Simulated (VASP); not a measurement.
# CaNi3 with LDA: from relaxation to properties

Aim: relax CaNi3 with LDA, compute its properties on that cell and hold them against experiment. The steps: full relaxation (LDA), second relaxation, single point with fields (LDA), band structure (LDA), total and projected DOS (LDA), volume scan with LDA, fit for LDA and independent-particle dielectric function (LDA). The start is a computed cell from the Materials Project.

Program: VASP 6.6.1. Level of theory: LDA, spin-polarised from a ferromagnetic start; plane waves and PAW (Ca_sv, Ni). Results are calculated unless marked as measured.

**What experiment says.**

“Nearly itinerant ferromagnetism in CaNi2 and CaNi3” (2012, arxiv:1204.6355) quotes from earlier work for CaNi3, trigonal, hexagonal setting (powder): lattice constant a (hexagonal a, earlier literature) 5.052 Å [literature value quoted for comparison]; lattice constant c (hexagonal c, earlier literature) 24.45 Å [literature value quoted for comparison].

This is a report of a sequence of runs, with most program output left out.

## Step 1: Starting point

Before any relaxation, the start is as follows. It takes space group R-3m (No. 166, trigonal). Conventional cell: a = 4.977 Å, b = 4.977 Å, c = 23.991 Å, α = 90.00°, β = 90.00°, γ = 120.00°. Nearest to Ca lie 12 Ni at 2.87 to 3.05 Å and 3 Ca at 3.14 Å. Nearest to Ca lie 18 Ni at 2.87 to 3.16 Å. Nearest to Ni lie 7 Ni at 2.41 to 2.50 Å and 5 Ca at 2.87 to 3.16 Å. Nearest to Ni lie 9 Ni at 2.41 to 2.87 Å and 3 Ca at 2.87 Å. Ni has 6 Ni at 2.50 Å and 6 Ca at 2.94 Å nearest. Farther neighbours are not listed.

## Step 2: Full relaxation (LDA)

The start need not lie at this functional's minimum. ISIF = 3 frees volume, shape and positions, and EDIFFG sets the threshold on forces and stress at which the search stops. LDA, the lowest rung, knows the local density alone.

Input file INCAR:

```
SYSTEM = CaNi3
PREC = Accurate
ENCUT = 400
EDIFF = 1E-06
NELM = 100
ISMEAR = 1
SIGMA = 0.2
LREAL = .FALSE.
ALGO = Normal
GGA = CA
NBANDS = 86
ISPIN = 2
MAGMOM = 0 0 0 1 1 1 1 1 1 1 1 1
LASPH = .TRUE.
LMAXMIX = 4
LORBIT = 11
LWAVE = .FALSE.
LCHARG = .FALSE.
KPAR = 8
IBRION = 2
NSW = 60
ISIF = 3
EDIFFG = -0.01
```

Input file POSCAR:

```
CaNi3
1.0
    2.4885700697      4.3103297988      0.0000000000
   -2.4885700697      4.3103297988      0.0000000000
    0.0000000000     -2.8735531992      7.9970610000
Ca Ni
3 9
Direct
    0.8596946700      0.8596946700      0.5790840100
    0.1403053300      0.1403053300      0.4209159900
    0.0000000000      0.0000000000      0.0000000000
    0.9173450000      0.4198005000      0.7569460000
    0.4198005000      0.4198005000      0.7569460000
    0.4198005000      0.9173450000      0.7569460000
    0.0826550000      0.5801995000      0.2430540000
    0.5801995000      0.5801995000      0.2430540000
    0.5801995000      0.0826550000      0.2430540000
    0.6674666700      0.6674666700      0.0024000100
    0.3325333300      0.3325333300      0.9975999900
    0.5000000000      0.5000000000      0.5000000000
```

Input file KPOINTS:

```
Automatic mesh
0
Gamma
5 5 5
0 0 0
```

PAW data sets: Ca_sv and Ni (LDA family, release 64).

The run is started by

```
> mpirun -np 8 vasp_std
```

Wall time 5 min (8 MPI ranks of Intel Xeon 6975P-C (Granite Rapids), shared host); peak memory 3.5 GiB; 38 min of CPU time.

The moments of the start collapse, so the state is non-magnetic; other starts or orders were not tried. The run keeps the 12 symmetry operations of its start, so it cannot find a distortion of lower symmetry.

The steps of the relaxation:

| step | energy less that of the first step (eV) | largest force (eV/Å) | pressure (GPa) | volume (Å³) |
| --- | --- | --- | --- | --- |
| 1 | 0.0000 | 0.1229 | -8.64 | 171.56 |
| 2 | -0.2114 | 0.2344 | 6.52 | 153.11 |
| 3 | -0.3423 | 0.0924 | -0.08 | 159.75 |
| 4 | -0.3423 | 0.0967 | 0.09 | 159.52 |
| 5 | -0.3451 | 0.0392 | 0.06 | 159.40 |
| 6 | -0.3455 | 0.0440 | 0.10 | 159.34 |
| 7 | -0.3458 | 0.0072 | -0.07 | 159.53 |

| conventional cell, symmetrised | before | after | change |
| --- | --- | --- | --- |
| a (Å) | 4.977 | 4.848 | -2.6 % |
| b (Å) | 4.977 | 4.848 | -2.6 % |
| c (Å) | 23.991 | 23.512 | -2.0 % |
| volume (Å³/atom) | 14.30 | 13.29 | -7.0 % |

The relaxed structure:

```xyz
12
Lattice="2.4240 4.1986 0.0000 -2.4240 4.1986 0.0000 0.0000 -2.7990 7.8372" Properties=species:S:1:pos:R:3 pbc="T T T"
Ca    0.0000    5.5981    4.5408
Ca    0.0000    0.0000    3.2965
Ca    0.0000    0.0000    0.0000
Ni    1.2086    3.4968    5.9301
Ni    0.0000    1.4035    5.9301
Ni   -1.2086    3.4968    5.9301
Ni   -1.2086    2.1013    1.9071
Ni    0.0000    4.1946    1.9071
Ni    1.2086    2.1013    1.9071
Ni    0.0000    5.5981    0.0203
Ni    0.0000    0.0000    7.8169
Ni    0.0000    2.7990    3.9186
```

This step gave:

```
electrons                                         : 120
bands                                             : 86
irreducible k-points                              : 19
symmetry operations                               : 12
free energy (TOTEN)                               : -68.1640 eV
energy at zero smearing                           : -68.1582 eV
Fermi energy                                      : 7.234 eV
pressure                                          : -0.07463 GPa
moment of the cell, from the last line of the log : 0 μB
metallic                                          : yes
SCF cycles over all ionic steps                   : 96
```

Spin moment in the PAW sphere by atom:

| atom | spin moment in the PAW sphere (μB) |
| --- | --- |
| Ca1 | 0.0000 |
| Ca2 | 0.0000 |
| Ca3 | 0.0000 |
| Ni4 | 0.0000 |
| Ni5 | 0.0000 |
| Ni6 | 0.0000 |
| Ni7 | 0.0000 |
| Ni8 | 0.0000 |
| Ni9 | 0.0000 |
| Ni10 | 0.0010 |
| Ni11 | 0.0010 |
| Ni12 | 0.0000 |

It ends with a largest force of 0.007 eV/Å and a pressure of -0.07 GPa.

## Step 3: Second relaxation

The basis stayed that of the start cell while the cell moved. A rerun from the cell reached resets it; the error of the finite cutoff stays.

INCAR is that of step 2.

Input file POSCAR:

```
CaNi3
1.0
    2.4240344556      4.1985508364      0.0000000000
   -2.4240344556      4.1985508364      0.0000000000
    0.0000000000     -2.7990338909      7.8372162495
Ca Ni
3 9
Direct
    0.8597947122      0.8597947122      0.5793841367
    0.1402052878      0.1402052878      0.4206158633
    0.0000000000      0.0000000000      0.0000000000
    0.9179351068      0.4193627823      0.7566606713
    0.4193627823      0.4193627823      0.7566606713
    0.4193627823      0.9179351068      0.7566606713
    0.0820648932      0.5806372177      0.2433393287
    0.5806372177      0.5806372177      0.2433393287
    0.5806372177      0.0820648932      0.2433393287
    0.6675294983      0.6675294983      0.0025884950
    0.3324705017      0.3324705017      0.9974115050
    0.5000000000      0.5000000000      0.5000000000
```

KPOINTS is that of step 2.

The run is started by

```
> mpirun -np 8 vasp_std
```

Elapsed: 1.7 min, on 8 MPI ranks; peak memory 3.1 GiB; 13 min of CPU time.

The magnetic state follows from one typed start and may not be the lowest.

Little changed from the start: no atom moved by 0.005 Å and no cell edge by 0.1 %.

This step gave:

| Quantity | Value |
| --- | --- |
| free energy (TOTEN) | -68.1401 eV |
| energy at zero smearing | -68.1367 eV |
| Fermi energy | 7.252 eV |
| pressure | 0.04958 GPa |
| moment of the cell, from the last line of the log | 0.8491 μB |
| SCF cycles over all ionic steps | 35 |

Spin moment in the PAW sphere by atom:

| atom | spin moment in the PAW sphere (μB) |
| --- | --- |
| Ca1 | -0.007 |
| Ca2 | -0.007 |
| Ca3 | -0.005 |
| Ni4 | 0.092 |
| Ni5 | 0.092 |
| Ni6 | 0.092 |
| Ni7 | 0.092 |
| Ni8 | 0.092 |
| Ni9 | 0.092 |
| Ni10 | 0.158 |
| Ni11 | 0.158 |
| Ni12 | 0.035 |

It ends with a largest force of 0.005 eV/Å and a pressure of 0.05 GPa.

## Step 4: Single point with fields (LDA)

The relaxed cell gets a fresh self-consistent run, on a basis set for its own volume, to fix the density and to check the remaining stress.

Edit INCAR of step 3 so:

```diff
@@ -17,7 +17,5 @@
 LWAVE = .FALSE.
-LCHARG = .FALSE.
-KPAR = 8
-IBRION = 2
-NSW = 60
-ISIF = 3
-EDIFFG = -0.01
+LCHARG = .TRUE.
+ISIF = 2
+LELF = .TRUE.
+LVHAR = .TRUE.
```

Input file POSCAR:

```
CaNi3
1.0
    2.4228103550      4.1964306319      0.0000000000
   -2.4228103550      4.1964306319      0.0000000000
    0.0000000000     -2.7976204212      7.8329250654
Ca Ni
3 9
Direct
    0.8598025900      0.8598025900      0.5794077702
    0.1401974100      0.1401974100      0.4205922298
    0.0000000000      0.0000000000      0.0000000000
    0.9178248805      0.4194099761      0.7566448327
    0.4194099761      0.4194099761      0.7566448327
    0.4194099761      0.9178248805      0.7566448327
    0.0821751195      0.5805900239      0.2433551673
    0.5805900239      0.5805900239      0.2433551673
    0.5805900239      0.0821751195      0.2433551673
    0.6675142005      0.6675142005      0.0025426017
    0.3324857995      0.3324857995      0.9974573983
    0.5000000000      0.5000000000      0.5000000000
```

KPOINTS is that of step 3.

The run is started by

```
> mpirun -np 8 vasp_std
```

Elapsed: 54 s, on 8 MPI ranks; peak memory 1.4 GiB; 6.9 min of CPU time.

With spin, VASP writes an ELF for each channel.

Numbers from this step:

```yaml
scf_cycles: 26
bands: 88
free_energy_toten: -68.1396 eV
energy_at_zero_smearing: -68.1361 eV
pressure: 0.08806 GPa
moment_of_the_cell_from_the_last_line_of_the_log: 0.8395 μB
```

Valence electrons inside each PAW sphere by angular momentum. Sphere charges, by row:

| atom | s (e) | p (e) | d (e) | tot (e) |
| --- | --- | --- | --- | --- |
| Ca1 | 2.082 | 5.858 | 0.405 | 8.345 |
| Ca2 | 2.082 | 5.858 | 0.405 | 8.345 |
| Ca3 | 2.065 | 5.86 | 0.349 | 8.274 |
| Ni4 | 0.568 | 0.465 | 8.377 | 9.41 |
| Ni5 | 0.568 | 0.465 | 8.377 | 9.41 |
| Ni6 | 0.568 | 0.465 | 8.377 | 9.41 |
| Ni7 | 0.568 | 0.465 | 8.377 | 9.41 |
| Ni8 | 0.568 | 0.465 | 8.377 | 9.41 |
| Ni9 | 0.568 | 0.465 | 8.377 | 9.41 |
| Ni10 | 0.543 | 0.463 | 8.399 | 9.405 |
| Ni11 | 0.543 | 0.463 | 8.399 | 9.405 |
| Ni12 | 0.568 | 0.427 | 8.387 | 9.382 |

Spin density in the ac plane of the conventional cell at fractional y = 0.000, with atoms of Ca and Ni within 0.2 Å of it.

Values in e/Å³, 24 rows by 14 columns, each cell a mean:
```
0.00 0.00 0.00 0.00 0.00 0.00 0.00 0.00 0.00 0.00 0.00 0.00 0.00 0.00
0.00 0.00 0.00 0.00 0.00 0.01 0.06 0.09 0.03 0.00 0.00 0.00 0.00 0.00
0.00 0.00 0.00 0.00 0.00 0.00 0.03 0.05 0.01 0.00 0.00 0.00 0.00 0.00
0.00 0.00 0.00 0.00 0.00 0.00 0.00 0.00 0.00 0.00 0.00 0.00 0.00 0.00
0.00 0.00 0.00 0.00 0.00 0.00 0.00 0.00 0.00 0.00 0.00 0.00 0.00 0.00
0.00 0.00 0.00 0.01 0.00 0.00 0.00 0.00 0.00 0.00 0.00 0.01 0.00 0.00
0.00 0.00 0.00 0.00 0.00 0.00 0.00 0.00 0.00 0.00 0.00 0.00 0.00 0.00
0.15 0.07 0.01 0.00 0.00 0.00 0.00 0.00 0.00 0.00 0.00 0.00 0.03 0.12
0.09 0.04 0.00 0.00 0.00 0.00 0.00 0.00 0.00 0.00 0.00 0.00 0.02 0.08
0.00 0.00 0.00 0.01 0.00 0.00 0.00 0.00 0.00 0.00 0.01 0.01 0.00 0.00
0.00 0.00 0.00 0.00 0.00 0.00 0.00 0.00 0.00 0.00 0.00 0.00 0.00 0.00
0.04 0.02 0.00 0.00 0.00 0.00 0.00 0.00 0.00 0.00 0.00 0.00 0.01 0.03
0.02 0.01 0.00 0.00 0.00 0.00 0.00 0.00 0.00 0.00 0.00 0.00 0.00 0.02
0.00 0.00 0.00 0.01 0.00 0.00 0.00 0.00 0.00 0.00 0.00 0.01 0.00 0.00
0.00 0.00 0.00 0.01 0.00 0.00 0.00 0.00 0.00 0.00 0.00 0.00 0.00 0.00
0.14 0.06 0.01 0.00 0.00 0.00 0.00 0.00 0.00 0.00 0.00 0.00 0.03 0.11
0.11 0.05 0.00 0.00 0.00 0.00 0.00 0.00 0.00 0.00 0.00 0.00 0.02 0.09
0.00 0.00 0.00 0.01 0.00 0.00 0.00 0.00 0.00 0.00 0.01 0.01 0.00 0.00
0.00 0.00 0.00 0.00 0.00 0.00 0.00 0.00 0.00 0.00 0.00 0.00 0.00 0.00
0.00 0.00 0.00 0.00 0.00 0.00 0.00 0.00 0.00 0.00 0.00 0.00 0.00 0.00
0.00 0.00 0.00 0.00 0.00 0.00 0.00 0.00 0.00 0.00 0.00 0.00 0.00 0.00
0.00 0.00 0.00 0.00 0.00 0.01 0.05 0.07 0.02 0.00 0.00 0.00 0.00 0.00
0.00 0.00 0.00 0.00 0.00 0.01 0.04 0.06 0.02 0.00 0.00 0.00 0.00 0.00
0.00 0.00 0.00 0.00 0.00 0.00 0.00 0.00 0.00 0.00 0.00 0.00 0.00 0.00
```
Columns run along a (4.8 Å), rows up along c (23.5 Å), edges of the conventional cell, whose origin can differ from the input's. Atoms in or near the plane, at fractional coordinates: Ca at (0.00, 0.86), Ca at (0.00, 0.14), Ca at (0.00, 0.00), Ni at (0.50, 0.92), Ni at (0.50, 0.08), Ni at (0.00, 0.67), Ni at (0.00, 0.33), Ni at (0.00, 0.50).

Electrostatic potential energy in the ac plane of the conventional cell at fractional y = 0.000, with atoms of Ca and Ni within 0.2 Å of it. With pseudopotentials it is smooth inside the atoms' cores, unlike the true potential.

Ten even steps from '_' (-48 eV) to '@' (2 eV), each cell a mean:
```
++**##@@@@@@@@@@@@@@@@%%**++
@@@@@@@@@@++____::##@@@@@@@@
**##%%@@@@##----++%%@@%%##**
--==**%%@@@@@@@@@@@@@@##++--
%%%%@@@@@@@@@@@@@@@@@@@@@@%%
@@@@%%##%%@@@@@@@@%%##%%@@@@
@@@@%%##%%@@@@@@@@%%##%%@@@@
__::##@@@@@@@@@@@@@@@@@@++__
::==%%@@@@@@@@@@@@@@@@@@**--
@@@@%%####@@@@@@@@%%####%%@@
@@@@%%%%%%@@@@@@@@%%%%%%@@@@
__::##@@@@@@@@@@@@@@@@@@++..
::==%%@@@@@@@@@@@@@@@@@@**--
@@@@%%##%%@@@@@@@@%%####@@@@
@@@@%%##%%@@@@@@@@%%##%%@@@@
__--##@@@@@@@@@@@@@@@@@@++..
::==%%@@@@@@@@@@@@@@@@@@**::
@@@@%%####@@@@@@@@%%####%%@@
@@@@%%%%%%@@@@@@@@%%%%%%@@@@
##%%@@@@@@@@@@@@@@@@@@@@%%%%
--==**%%@@@@@@@@@@@@@@##++--
####%%@@@@++....--%%@@@@%%##
@@@@@@@@@@**::..==%%@@@@@@@@
==++##@@@@@@@@@@@@@@@@%%**==
```
Columns run along a (4.8 Å; values clipped at the 3rd and 97th percentile), rows up along c (23.5 Å), edges of the conventional cell, whose origin can differ from the input's. Atoms in or near the plane, at fractional coordinates: Ca at (0.00, 0.86), Ca at (0.00, 0.14), Ca at (0.00, 0.00), Ni at (0.50, 0.92), Ni at (0.50, 0.08), Ni at (0.00, 0.67), Ni at (0.00, 0.33), Ni at (0.00, 0.50).

Valence density in the ac plane of the conventional cell at fractional y = 0.000, with atoms of Ca and Ni within 0.2 Å of it. It is the smooth field of the valence electrons, not physical close to the nuclei.

Ten steps, logarithmic in the rise over the least value, from '_' (0.09 × 1e0 e/Å³) to '@' (7.16 × 1e0 e/Å³), each cell a mean:
```
%%##==....::::::::....--**##
______..--**@@@@%%==::______
##**--..::++%%%%##==::::++**
@@%%++::__............--##%%
--::....................::--
::::--====--::::::======--::
----======--::..::--====----
@@%%==::............::--**@@
%%##==::............::--++%%
----==++==--::::::==++==----
------====::::..::--====----
@@%%==::..________....--**@@
%%##==::..________..::--++%%
----==++==--::::::==++==----
----======--::..::--====----
@@%%==::............::--**@@
@@##==::............::--**%%
----==++==--::::::==++==----
::::--==--::::..::--==--::::
++==::..__..........__..--==
@@%%++::....::::......==##@@
++==::..--**@@@@%%==::..--++
..____..--**%%@@##==::____..
%%##++......::::::....--**%%
```
Columns run along a (4.8 Å), rows up along c (23.5 Å), edges of the conventional cell, whose origin can differ from the input's. Atoms in or near the plane, at fractional coordinates: Ca at (0.00, 0.86), Ca at (0.00, 0.14), Ca at (0.00, 0.00), Ni at (0.50, 0.92), Ni at (0.50, 0.08), Ni at (0.00, 0.67), Ni at (0.00, 0.33), Ni at (0.00, 0.50).

In this run the pressure is 0.09 GPa, small enough to go on.

## Step 5: Band structure (LDA)

The mesh alone shows little of the dispersion and can miss band extrema, so KPOINTS_OPT adds a path through the symmetry points after the self-consistent cycle.

Input file INCAR:

```
SYSTEM = CaNi3
PREC = Accurate
ENCUT = 400
EDIFF = 1E-06
NELM = 100
ISMEAR = 1
SIGMA = 0.2
LREAL = .FALSE.
ALGO = Normal
GGA = CA
NBANDS = 97
ISPIN = 2
MAGMOM = -0.007 -0.007 -0.005 0.091 0.091 0.091 0.091 0.091 0.091 0.157 0.157 0.034
LASPH = .TRUE.
LMAXMIX = 4
LORBIT = 11
LWAVE = .FALSE.
LCHARG = .FALSE.
KPAR = 8
```

POSCAR is that of step 4.

KPOINTS is that of step 4.

Input file KPOINTS_OPT:

```
Line mode
12
Line-mode
Reciprocal
  0.00000000   0.00000000   0.00000000 GAMMA
  0.00000000   0.50000000   0.00000000 L

  0.00000000   0.50000000   0.00000000 L
 -0.37585481   0.31207259   0.18792741 B1

 -0.31207259   0.31207259   0.50000000 B
  0.00000000   0.00000000   0.50000000 Z

  0.00000000   0.00000000   0.50000000 Z
  0.00000000   0.00000000   0.00000000 GAMMA

  0.00000000   0.00000000   0.00000000 GAMMA
 -0.34396370   0.34396370   0.00000000 X

 -0.34396370   0.31207259   0.34396370 Q
 -0.50000000   0.00000000   0.50000000 F

 -0.50000000   0.00000000   0.50000000 F
 -0.46810889   0.00000000   0.65603630 P1

 -0.46810889   0.00000000   0.65603630 P1
  0.00000000   0.00000000   0.50000000 Z

  0.00000000   0.50000000   0.00000000 L
  0.00000000   0.46810889   0.34396370 P
```

The run is started by

```
> mpirun -np 8 vasp_std
```

It took 4 min on 8 MPI ranks; peak memory 5.1 GiB.

The cell is typed on its shortest vectors, so the axes of tensors and the coordinates of k-points follow the printed cell and not the standard setting.

This step gave:

* SCF cycles: 29
* bands: 97
* free energy (TOTEN): -68.1391 eV
* energy at zero smearing: -68.1332 eV
* pressure: 0.04429 GPa
* moment of the cell, from the last line of the log: 0 μB

The spin moment in the PAW sphere vanishes on all atoms.

Both spin channels agree. The electronic bands at the labelled points (eV, zero at the Fermi level; # counts the bands kept):

| point | #45 | #46 | #47 | #48 | #49 | #50 | #51 | #52 |
| --- | --- | --- | --- | --- | --- | --- | --- | --- |
| Γ | -0.04 | -0.04 | 0.23 | 0.23 | 0.91 | 1.04 | 1.34 | 1.55 |
| 0.45 of the way | -0.38 | -0.25 | -0.15 | -0.13 | 0.01 | 0.08 | 1.39 | 1.59 |
| L | -0.47 | -0.43 | -0.33 | -0.28 | 0.10 | 0.72 | 0.89 | 1.40 |
| 0.55 of the way | -0.51 | -0.40 | -0.37 | -0.37 | 0.03 | 0.19 | 0.54 | 1.02 |
| B1 | -0.50 | -0.47 | -0.33 | -0.31 | -0.09 | 0.02 | 0.45 | 1.15 |
| jump to B | -0.50 | -0.47 | -0.33 | -0.31 | -0.09 | 0.02 | 0.45 | 1.15 |
| 0.55 of the way | -0.20 | -0.03 | -0.03 | 0.01 | 0.02 | 0.35 | 0.48 | 0.99 |
| Z | -0.30 | 0.13 | 0.13 | 0.23 | 0.23 | 0.95 | 0.95 | 0.98 |
| 0.55 of the way | -0.05 | -0.05 | 0.23 | 0.23 | 0.35 | 1.18 | 1.28 | 1.28 |
| Γ | -0.04 | -0.04 | 0.23 | 0.23 | 0.91 | 1.04 | 1.34 | 1.55 |
| 0.45 of the way | -0.44 | -0.35 | -0.13 | -0.07 | -0.04 | 0.10 | 0.67 | 1.27 |
| X | -0.52 | -0.48 | -0.37 | -0.31 | -0.11 | 0.01 | 0.54 | 0.90 |
| jump to Q | -0.52 | -0.48 | -0.37 | -0.31 | -0.11 | 0.01 | 0.54 | 0.90 |
| 0.55 of the way | -0.53 | -0.48 | -0.40 | -0.05 | 0.02 | 0.31 | 0.71 | 1.10 |
| F | -0.56 | -0.42 | -0.40 | -0.07 | 0.17 | 0.62 | 0.76 | 1.27 |
| 0.55 of the way | -0.56 | -0.43 | -0.37 | -0.07 | 0.16 | 0.56 | 0.80 | 1.37 |
| P1 | -0.55 | -0.43 | -0.32 | -0.08 | 0.14 | 0.51 | 0.86 | 1.50 |
| 0.45 of the way | -0.27 | -0.19 | -0.05 | -0.04 | 0.16 | 0.36 | 0.68 | 0.91 |
| Z | -0.30 | 0.13 | 0.13 | 0.23 | 0.23 | 0.95 | 0.95 | 0.98 |
| jump to L | -0.47 | -0.43 | -0.33 | -0.28 | 0.10 | 0.72 | 0.89 | 1.40 |
| 0.45 of the way | -0.49 | -0.44 | -0.39 | -0.16 | 0.10 | 0.55 | 1.10 | 1.19 |
| P | -0.55 | -0.43 | -0.32 | -0.08 | 0.14 | 0.51 | 0.86 | 1.50 |

Of the projections kept (Ca, Ni), the largest for each band there; the rest of the weight can lie on other orbitals:

| point | #45 | #46 | #47 | #48 | #49 | #50 | #51 | #52 |
| --- | --- | --- | --- | --- | --- | --- | --- | --- |
| Γ | Ni 0.98 | Ni 0.98 | Ni 1.00 | Ni 1.00 | Ni 0.74 | Ni 0.93 | Ni 0.99 | Ni 0.69 |
| L | Ni 0.99 | Ni 0.99 | Ni 1.00 | Ni 0.99 | Ni 1.00 | Ni 0.89 | Ni 0.94 | Ni 0.77 |
| B1 | Ni 0.99 | Ni 1.00 | Ni 1.00 | Ni 0.99 | Ni 0.98 | Ni 0.99 | Ni 0.93 | Ni 0.91 |
| B | Ni 1.00 | Ni 1.00 | Ni 1.00 | Ni 0.99 | Ni 0.98 | Ni 0.99 | Ni 0.93 | Ni 0.91 |
| Z | Ni 0.98 | Ni 1.00 | Ni 1.00 | Ni 1.00 | Ni 1.00 | Ni 0.57 | Ni 0.57 | Ni 0.96 |
| Γ | Ni 0.98 | Ni 0.98 | Ni 1.00 | Ni 1.00 | Ni 0.74 | Ni 0.93 | Ni 0.99 | Ni 0.69 |

There is no gap at this level.

[end of part 1 of 2]

[Lines on the potential files, build, host, timing and source positions are cut from VASP's logs without a mark.]

[Logs are printed without paths, hosts, clocks, repeated set-up lines and the standing remarks that a program may print on its own settings, such as how far it seeks lower states.]

[Hosts, paths, dates, database ids (printed as entryN), source tags and the programs' standing remarks are cut or masked in the printed files.]

[A measured line is paired with the nearest computed mode of its activity, which favours agreement.]

[In band tables of VASP the shares of atoms and orbitals are scaled to a sum of 1 inside the atoms' spheres.]
